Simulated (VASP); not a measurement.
Energy against volume of EuO (rock salt). Computed with revPBE GGA, VASP's PBE PAW potentials (set 64) (plane waves; VASP 6.6.1).

The 4f electrons are frozen in the core of the lanthanide potential, so 4f levels, which can set the real gap, and their magnetism are missing.

```tsv
V (Å³/atom)	E (eV/atom)
14.866	-6.23250
15.340	-6.24848
15.815	-6.25368
16.289	-6.24979
16.763	-6.23823
```

Task: Fit a third-order Birch-Murnaghan equation of state.

Result: 
```yaml
volume_per_atom: 15.84 Å³/atom
bulk_modulus: 101 GPa
pressure_derivative_of_the_bulk_modulus: 4.68
lattice_constant_a: 5.022 Å
```

Measured: a 5.127 Å at 10 K (computed value off by -2.0 %), as given by Steeneken et al., (2012), arXiv:1203.6771. The calculation is for a static lattice, while the measured a holds thermal and zero-point effects, which are part of the difference.

The compound is EuO in the rock salt structure. It was relaxed first, which changed the volume by -7 %.
